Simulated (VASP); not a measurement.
# SnS (Fm-3m) in VASP: settings compared

Aim: see how the results for SnS move with the level of theory and the settings. Levels: PBE, PBEsol. Tasks: single point.

Program: VASP 6.6.1. These are calculated values, not measurements. Logs are shortened: lines on timing, memory, paths and dates and some standing lists are left out, and cuts for length are marked.

## Step 1: The crystal as given

Symmetry: Fm-3m, No. 225, cubic system. The conventional cell has a = 5.800 Å, b = 5.800 Å, c = 5.800 Å, α = 90.00°, β = 90.00°, γ = 90.00°. Sn (site symmetry m-3m) has 6 S at 2.90 Å as nearest neighbours. S (site symmetry m-3m) is surrounded by 6 Sn at 2.90 Å.

Measurements of this composition are mostly on another form, of space group No. 62.

## Step 2: Single point, PBE, spin-orbit coupling, no magnetisation

Input file INCAR:

```
SYSTEM = SnS
PREC = Accurate
ENCUT = 340
EDIFF = 1E-7
ISMEAR = 0
SIGMA = 0.02
LREAL = .False.
LASPH = .True.
NELM = 100
ALGO = Normal
ISIF = 2
LWAVE = .False.
LCHARG = .False.
MAGMOM = 0 0 0 0 0 0
LORBIT = 11
LSORBIT = .True.
GGA_COMPAT = .False.
GGA = PE
NBANDS = 36
```

Input file KPOINTS:

```
regular mesh
0
Gamma
  8 8 8
  0 0 0
```

Input file POSCAR:

```
SnS
1.0
    0.0000000000      2.9000000000      2.9000000000
    2.9000000000      0.0000000000      2.9000000000
    2.9000000000      2.9000000000      0.0000000000
Sn S
1 1
Direct
    0.5000000000      0.5000000000      0.5000000000
    0.0000000000      0.0000000000      0.0000000000
```

Potentials or basis: VASP PAW PBE potentials, release 64 (Sn_d, S).

On the command line:

```console
> cat potpaw_PBE.64/Sn_d/POTCAR potpaw_PBE.64/S/POTCAR > POTCAR
> mpirun -np 1 vasp_ncl > vasp.out
```

OUTCAR:

```text
SYSTEM = SnS
   PREC = Accurate
   ENCUT = 340
   EDIFF = 1E-7
   ISMEAR = 0
   LREAL = .False.
   LASPH = .True.
   NELM = 100
   ISIF = 2
   LORBIT = 11
   LSORBIT = .True.
   GGA = PE

 Found     29 irreducible k-points:

 Following reciprocal coordinates:
            Coordinates               Weight
  0.000000  0.000000  0.000000      1.000000
  0.125000  0.000000  0.000000      8.000000
  0.250000  0.000000  0.000000      8.000000
  0.375000  0.000000  0.000000      8.000000
  0.500000  0.000000  0.000000      4.000000
  0.125000  0.125000  0.000000      6.000000
   k-points           NKPTS =     29   k-points in BZ     NKDIM =     29   number of bands    NBANDS=     36
   number of dos      NEDOS =    301   number of ions     NIONS =      2
   total plane-waves  NPLWV =  21952
   dimension x,y,z NGX =    28 NGY =   28 NGZ =   28
   dimension x,y,z NGXF=    56 NGYF=   56 NGZF=   56
   ions per type =               1   1
   NGX,Y,Z   is equivalent  to a cutoff of  11.35, 11.35, 11.35 a.u.
   NGXF,Y,Z  is equivalent  to a cutoff of  22.70, 22.70, 22.70 a.u.
 SYSTEM =  SnS
   PREC   = accura    normal or accurate (medium, high low for compatibility)
   ISTART =      0    job   : 0-new  1-cont  2-samecut
   ICHARG =      2    charge: 1-file 2-atom 10-const
   ISPIN  =      1    spin polarized calculation?
   LNONCOLLINEAR =      T non collinear calculations
   LSORBIT =      T    spin-orbit coupling
   LASPH  =      T    aspherical Exc in radial PAW
   ENCUT  =  340.0 eV  24.99 Ry    5.00 a.u.   6.17  6.17  6.17*2*pi/ulx,y,z
   NELM   =    100;   NELMIN=  2; NELMDL= -5     # of ELM steps
   EDIFF  = 0.1E-06   stopping-criterion for ELM
   LREAL  =      F    real-space projection
   EDIFFG = 0.1E-05   stopping-criterion for IOM
   NSW    =      0    number of steps for IOM
   IBRION =     -1    ionic relax: 0-MD 1-quasi-New 2-CG
   NFREE  =      0    steps in history (QN), initial steepest desc. (CG)
   ISIF   =      2    stress and relaxation
   ISYM   =      2    0-nonsym 1-usesym 2-fastsym
   POTIM  = 0.5000    time-step for ionic-motion
   TEBEG  =    0.0;   TEEND  =   0.0 temperature during run
   PSTRESS=    0.0 pullay stress
   NELECT =      20.0000    total number of electrons
   NUPDOWN=      -1.0000    fix difference up-down
   EMIN   =  10.00;   EMAX   =-10.00  energy-range for DOS
   EFERMI =   0.00;   METHOD = LEGACY
   ISMEAR =     0;   SIGMA  =   0.02  broadening in eV -4-tet -1-fermi 0-gaus
   EFERMI_NEDOS =   21; number of points for ismear=-14 and -15
   IALGO  =     38    algorithm
   IMIX   =      4    mixing-type and parameters
     AMIX     =   0.40;   BMIX     =  1.00
[... 263 lines left out ...]
  in kB        9.3457290      9.3457290      9.3457290     -0.0000000      0.0000000      0.0000000
  external PRESSURE =       9.3457290 kB  Pullay stress =       0.0000000 kB

 VOLUME and BASIS-vectors are now :
 -----------------------------------------------------------------------------
  energy-cutoff  :      340.00
  volume of cell :       48.78
      direct lattice vectors                 reciprocal lattice vectors
     0.000000000  2.900000000  2.900000000    -0.172413793  0.172413793  0.172413793
     2.900000000  0.000000000  2.900000000     0.172413793 -0.172413793  0.172413793
     2.900000000  2.900000000  0.000000000     0.172413793  0.172413793 -0.172413793

 POSITION                                       TOTAL-FORCE (eV/Angst)
 -----------------------------------------------------------------------------------
      2.90000      2.90000      2.90000         0.000000      0.000000      0.000000
      0.00000      0.00000      0.00000        -0.000000     -0.000000     -0.000000
 -----------------------------------------------------------------------------------
    total drift:                                0.000000      0.000000      0.000000

  FREE ENERGIE OF THE ION-ELECTRON SYSTEM (eV)
  ---------------------------------------------------
  free  energy   TOTEN  =        -8.8174094064 eV

  energy  without entropy=       -8.8174094064  energy(sigma->0) =       -8.81740941

 Spin-Orbit-Coupling matrix elements

 Ion:    1  E_soc:     -0.0816056
 l=   1
     0.0000000    -0.0075390    -0.0075390
    -0.0075390     0.0000000    -0.0075390
    -0.0075390    -0.0075390     0.0000000
 l=   2
     0.0000000    -0.0012212     0.0000000    -0.0012212    -0.0048408
    -0.0012212     0.0000000    -0.0036306    -0.0012212    -0.0012102
     0.0000000    -0.0036306     0.0000000    -0.0036306     0.0000000
    -0.0012212    -0.0012212    -0.0036306     0.0000000    -0.0012102
    -0.0048408    -0.0012102     0.0000000    -0.0012102     0.0000000
 l=   3
     0.0000000     0.0000000     0.0000000     0.0000000     0.0000000     0.0000000     0.0000000
     0.0000000     0.0000000     0.0000000     0.0000000     0.0000000     0.0000000     0.0000000
     0.0000000     0.0000000     0.0000000     0.0000000     0.0000000     0.0000000     0.0000000
     0.0000000     0.0000000     0.0000000     0.0000000     0.0000000     0.0000000     0.0000000
     0.0000000     0.0000000     0.0000000     0.0000000     0.0000000     0.0000000     0.0000000
     0.0000000     0.0000000     0.0000000     0.0000000     0.0000000     0.0000000     0.0000000
     0.0000000     0.0000000     0.0000000     0.0000000     0.0000000     0.0000000     0.0000000

 Ion:    2  E_soc:     -0.0025455
 l=   1
     0.0000000    -0.0004243    -0.0004243
    -0.0004243     0.0000000    -0.0004243
    -0.0004243    -0.0004243     0.0000000
 l=   2
     0.0000000     0.0000000     0.0000000     0.0000000     0.0000000
     0.0000000     0.0000000     0.0000000     0.0000000     0.0000000
     0.0000000     0.0000000     0.0000000     0.0000000     0.0000000
     0.0000000     0.0000000     0.0000000     0.0000000     0.0000000
     0.0000000     0.0000000     0.0000000     0.0000000     0.0000000
 l=   3
     0.0000000     0.0000000     0.0000000     0.0000000     0.0000000     0.0000000     0.0000000
     0.0000000     0.0000000     0.0000000     0.0000000     0.0000000     0.0000000     0.0000000
     0.0000000     0.0000000     0.0000000     0.0000000     0.0000000     0.0000000     0.0000000
     0.0000000     0.0000000     0.0000000     0.0000000     0.0000000     0.0000000     0.0000000
     0.0000000     0.0000000     0.0000000     0.0000000     0.0000000     0.0000000     0.0000000
     0.0000000     0.0000000     0.0000000     0.0000000     0.0000000     0.0000000     0.0000000
     0.0000000     0.0000000     0.0000000     0.0000000     0.0000000     0.0000000     0.0000000

 total charge

# of ion       s       p       d       tot
------------------------------------------
    1        1.405   0.639   9.996  12.040
    2        1.362   2.305   0.000   3.667
--------------------------------------------------
tot          2.767   2.944   9.996  15.708

 magnetization (x)

# of ion       s       p       d       tot
------------------------------------------
    1        0.000   0.000   0.000   0.000
    2       -0.000  -0.000   0.000  -0.000
--------------------------------------------------
tot         -0.000   0.000   0.000  -0.000

 magnetization (y)

# of ion       s       p       d       tot
------------------------------------------
    1        0.000   0.000   0.000   0.000
    2        0.000   0.000   0.000   0.000
--------------------------------------------------
tot          0.000   0.000   0.000   0.000

 magnetization (z)

# of ion       s       p       d       tot
------------------------------------------
    1        0.000   0.000   0.000   0.000
    2        0.000  -0.000   0.000   0.000
--------------------------------------------------
tot          0.000  -0.000   0.000   0.000
```

Wall time 47 s (1 thread of AMD EPYC 9R45 (Zen 5), shared host); peak memory 0.22 GiB.

These settings aren't checked as converged: the numbers below hold their error.

Results:

```
Free energy                                           : -8.8174 eV
Pressure                                              : 0.9 GPa
Valence electrons inside the program's atomic spheres : Sn 12.04; S 3.67
```

## Step 3: Single point, PBE, spin-orbit coupling, no magnetisation

Edit INCAR of step 2 so:

```diff
@@ -2,3 +2,3 @@
 PREC = Accurate
-ENCUT = 340
+ENCUT = 650
 EDIFF = 1E-7
```

Input file KPOINTS:

```
regular mesh
0
Gamma
  6 6 6
  0 0 0
```

POSCAR is that of step 2.

Potentials or basis: VASP PAW PBE potentials, release 64 (Sn_d, S).

On the command line:

```console
> cat potpaw_PBE.64/Sn_d/POTCAR potpaw_PBE.64/S/POTCAR > POTCAR
> mpirun -np 1 vasp_ncl > vasp.out
```

OUTCAR:

```text
SYSTEM = SnS
   PREC = Accurate
   ENCUT = 650
   EDIFF = 1E-7
   ISMEAR = 0
   LREAL = .False.
   LASPH = .True.
   NELM = 100
   ISIF = 2
   LORBIT = 11
   LSORBIT = .True.
   GGA = PE

 Found     16 irreducible k-points:

 Following reciprocal coordinates:
            Coordinates               Weight
  0.000000  0.000000  0.000000      1.000000
  0.166667  0.000000  0.000000      8.000000
  0.333333  0.000000  0.000000      8.000000
  0.500000  0.000000  0.000000      4.000000
  0.166667  0.166667  0.000000      6.000000
  0.333333  0.166667  0.000000     24.000000
   k-points           NKPTS =     16   k-points in BZ     NKDIM =     16   number of bands    NBANDS=     36
   number of dos      NEDOS =    301   number of ions     NIONS =      2
   total plane-waves  NPLWV =  46656
   dimension x,y,z NGX =    36 NGY =   36 NGZ =   36
   dimension x,y,z NGXF=    72 NGYF=   72 NGZF=   72
   ions per type =               1   1
   NGX,Y,Z   is equivalent  to a cutoff of  14.59, 14.59, 14.59 a.u.
   NGXF,Y,Z  is equivalent  to a cutoff of  29.19, 29.19, 29.19 a.u.
 SYSTEM =  SnS
   PREC   = accura    normal or accurate (medium, high low for compatibility)
   ISTART =      0    job   : 0-new  1-cont  2-samecut
   ICHARG =      2    charge: 1-file 2-atom 10-const
   ISPIN  =      1    spin polarized calculation?
   LNONCOLLINEAR =      T non collinear calculations
   LSORBIT =      T    spin-orbit coupling
   LASPH  =      T    aspherical Exc in radial PAW
   ENCUT  =  650.0 eV  47.77 Ry    6.91 a.u.   8.53  8.53  8.53*2*pi/ulx,y,z
   NELM   =    100;   NELMIN=  2; NELMDL= -5     # of ELM steps
   EDIFF  = 0.1E-06   stopping-criterion for ELM
   LREAL  =      F    real-space projection
   EDIFFG = 0.1E-05   stopping-criterion for IOM
   NSW    =      0    number of steps for IOM
   IBRION =     -1    ionic relax: 0-MD 1-quasi-New 2-CG
   NFREE  =      0    steps in history (QN), initial steepest desc. (CG)
   ISIF   =      2    stress and relaxation
   ISYM   =      2    0-nonsym 1-usesym 2-fastsym
   POTIM  = 0.5000    time-step for ionic-motion
[... 287 lines left out ...]
      0.00000      0.00000      0.00000        -0.000000     -0.000000      0.000000
 -----------------------------------------------------------------------------------
    total drift:                                0.000000      0.000000      0.000000

  FREE ENERGIE OF THE ION-ELECTRON SYSTEM (eV)
  ---------------------------------------------------
  free  energy   TOTEN  =        -8.8347992924 eV

  energy  without entropy=       -8.8347992924  energy(sigma->0) =       -8.83479929

 Spin-Orbit-Coupling matrix elements

 Ion:    1  E_soc:     -0.0825482
 l=   1
     0.0000000    -0.0076761    -0.0076761
    -0.0076761     0.0000000    -0.0076761
    -0.0076761    -0.0076761     0.0000000
 l=   2
     0.0000000    -0.0012250     0.0000000    -0.0012250    -0.0048570
    -0.0012250     0.0000000    -0.0036427    -0.0012250    -0.0012142
     0.0000000    -0.0036427     0.0000000    -0.0036427     0.0000000
    -0.0012250    -0.0012250    -0.0036427     0.0000000    -0.0012142
    -0.0048570    -0.0012142     0.0000000    -0.0012142     0.0000000
 l=   3
     0.0000000     0.0000000     0.0000000     0.0000000     0.0000000     0.0000000     0.0000000
     0.0000000     0.0000000     0.0000000     0.0000000     0.0000000     0.0000000     0.0000000
     0.0000000     0.0000000     0.0000000     0.0000000     0.0000000     0.0000000     0.0000000
     0.0000000     0.0000000     0.0000000     0.0000000     0.0000000     0.0000000     0.0000000
     0.0000000     0.0000000     0.0000000     0.0000000     0.0000000     0.0000000     0.0000000
     0.0000000     0.0000000     0.0000000     0.0000000     0.0000000     0.0000000     0.0000000
     0.0000000     0.0000000     0.0000000     0.0000000     0.0000000     0.0000000     0.0000000

 Ion:    2  E_soc:     -0.0024612
 l=   1
     0.0000000    -0.0004102    -0.0004102
    -0.0004102     0.0000000    -0.0004102
    -0.0004102    -0.0004102     0.0000000
 l=   2
     0.0000000     0.0000000     0.0000000     0.0000000     0.0000000
     0.0000000     0.0000000     0.0000000     0.0000000     0.0000000
     0.0000000     0.0000000     0.0000000     0.0000000     0.0000000
     0.0000000     0.0000000     0.0000000     0.0000000     0.0000000
     0.0000000     0.0000000     0.0000000     0.0000000     0.0000000
 l=   3
     0.0000000     0.0000000     0.0000000     0.0000000     0.0000000     0.0000000     0.0000000
     0.0000000     0.0000000     0.0000000     0.0000000     0.0000000     0.0000000     0.0000000
     0.0000000     0.0000000     0.0000000     0.0000000     0.0000000     0.0000000     0.0000000
     0.0000000     0.0000000     0.0000000     0.0000000     0.0000000     0.0000000     0.0000000
     0.0000000     0.0000000     0.0000000     0.0000000     0.0000000     0.0000000     0.0000000
     0.0000000     0.0000000     0.0000000     0.0000000     0.0000000     0.0000000     0.0000000
     0.0000000     0.0000000     0.0000000     0.0000000     0.0000000     0.0000000     0.0000000

 total charge

# of ion       s       p       d       tot
------------------------------------------
    1        1.398   0.644   9.998  12.040
    2        1.365   2.300   0.000   3.664
--------------------------------------------------
tot          2.763   2.944   9.998  15.704

 magnetization (x)

# of ion       s       p       d       tot
------------------------------------------
    1        0.000   0.000  -0.000  -0.000
    2        0.000   0.000   0.000   0.000
--------------------------------------------------
tot          0.000   0.000  -0.000   0.000

 magnetization (y)

# of ion       s       p       d       tot
------------------------------------------
    1        0.000   0.000  -0.000  -0.000
    2        0.000   0.000   0.000   0.000
--------------------------------------------------
tot          0.000   0.000  -0.000   0.000

 magnetization (z)

# of ion       s       p       d       tot
------------------------------------------
    1        0.000   0.000   0.000   0.000
    2       -0.000   0.000   0.000  -0.000
--------------------------------------------------
tot         -0.000   0.000   0.000  -0.000
```

It took 55 s on 1 thread of AMD EPYC 9R45 (Zen 5), shared host; peak memory 0.36 GiB.

These settings aren't checked as converged: the numbers below hold their error.

What came out:

```yaml
Free_energy: -8.8348 eV
Pressure: 0.9 GPa
Valence_electrons_inside_the_program's_atomic_spheres: Sn 12.04; S 3.66
```

## Step 4: Single point, PBE, spin-orbit coupling, no magnetisation

Edit INCAR of step 3 so:

```diff
@@ -2,3 +2,3 @@
 PREC = Accurate
-ENCUT = 650
+ENCUT = 400
 EDIFF = 1E-7
```

Input file KPOINTS:

```
regular mesh
0
Gamma
  8 8 8
  0 0 0
```

POSCAR is that of step 3.

On the command line:

```console
> cat potpaw_PBE.64/Sn_d/POTCAR potpaw_PBE.64/S/POTCAR > POTCAR
> mpirun -np 1 vasp_ncl > vasp.out
```

Wall time 47 s (1 thread of AMD EPYC 9R45 (Zen 5), shared host); peak memory 0.23 GiB.

These settings aren't checked as converged: the numbers below hold their error.

Results:

- Free energy: -8.8196 eV
- Pressure: 1.2 GPa
- Valence electrons inside the program's atomic spheres: Sn 12.04; S 3.67

(Part 1 of 2 ends here.)
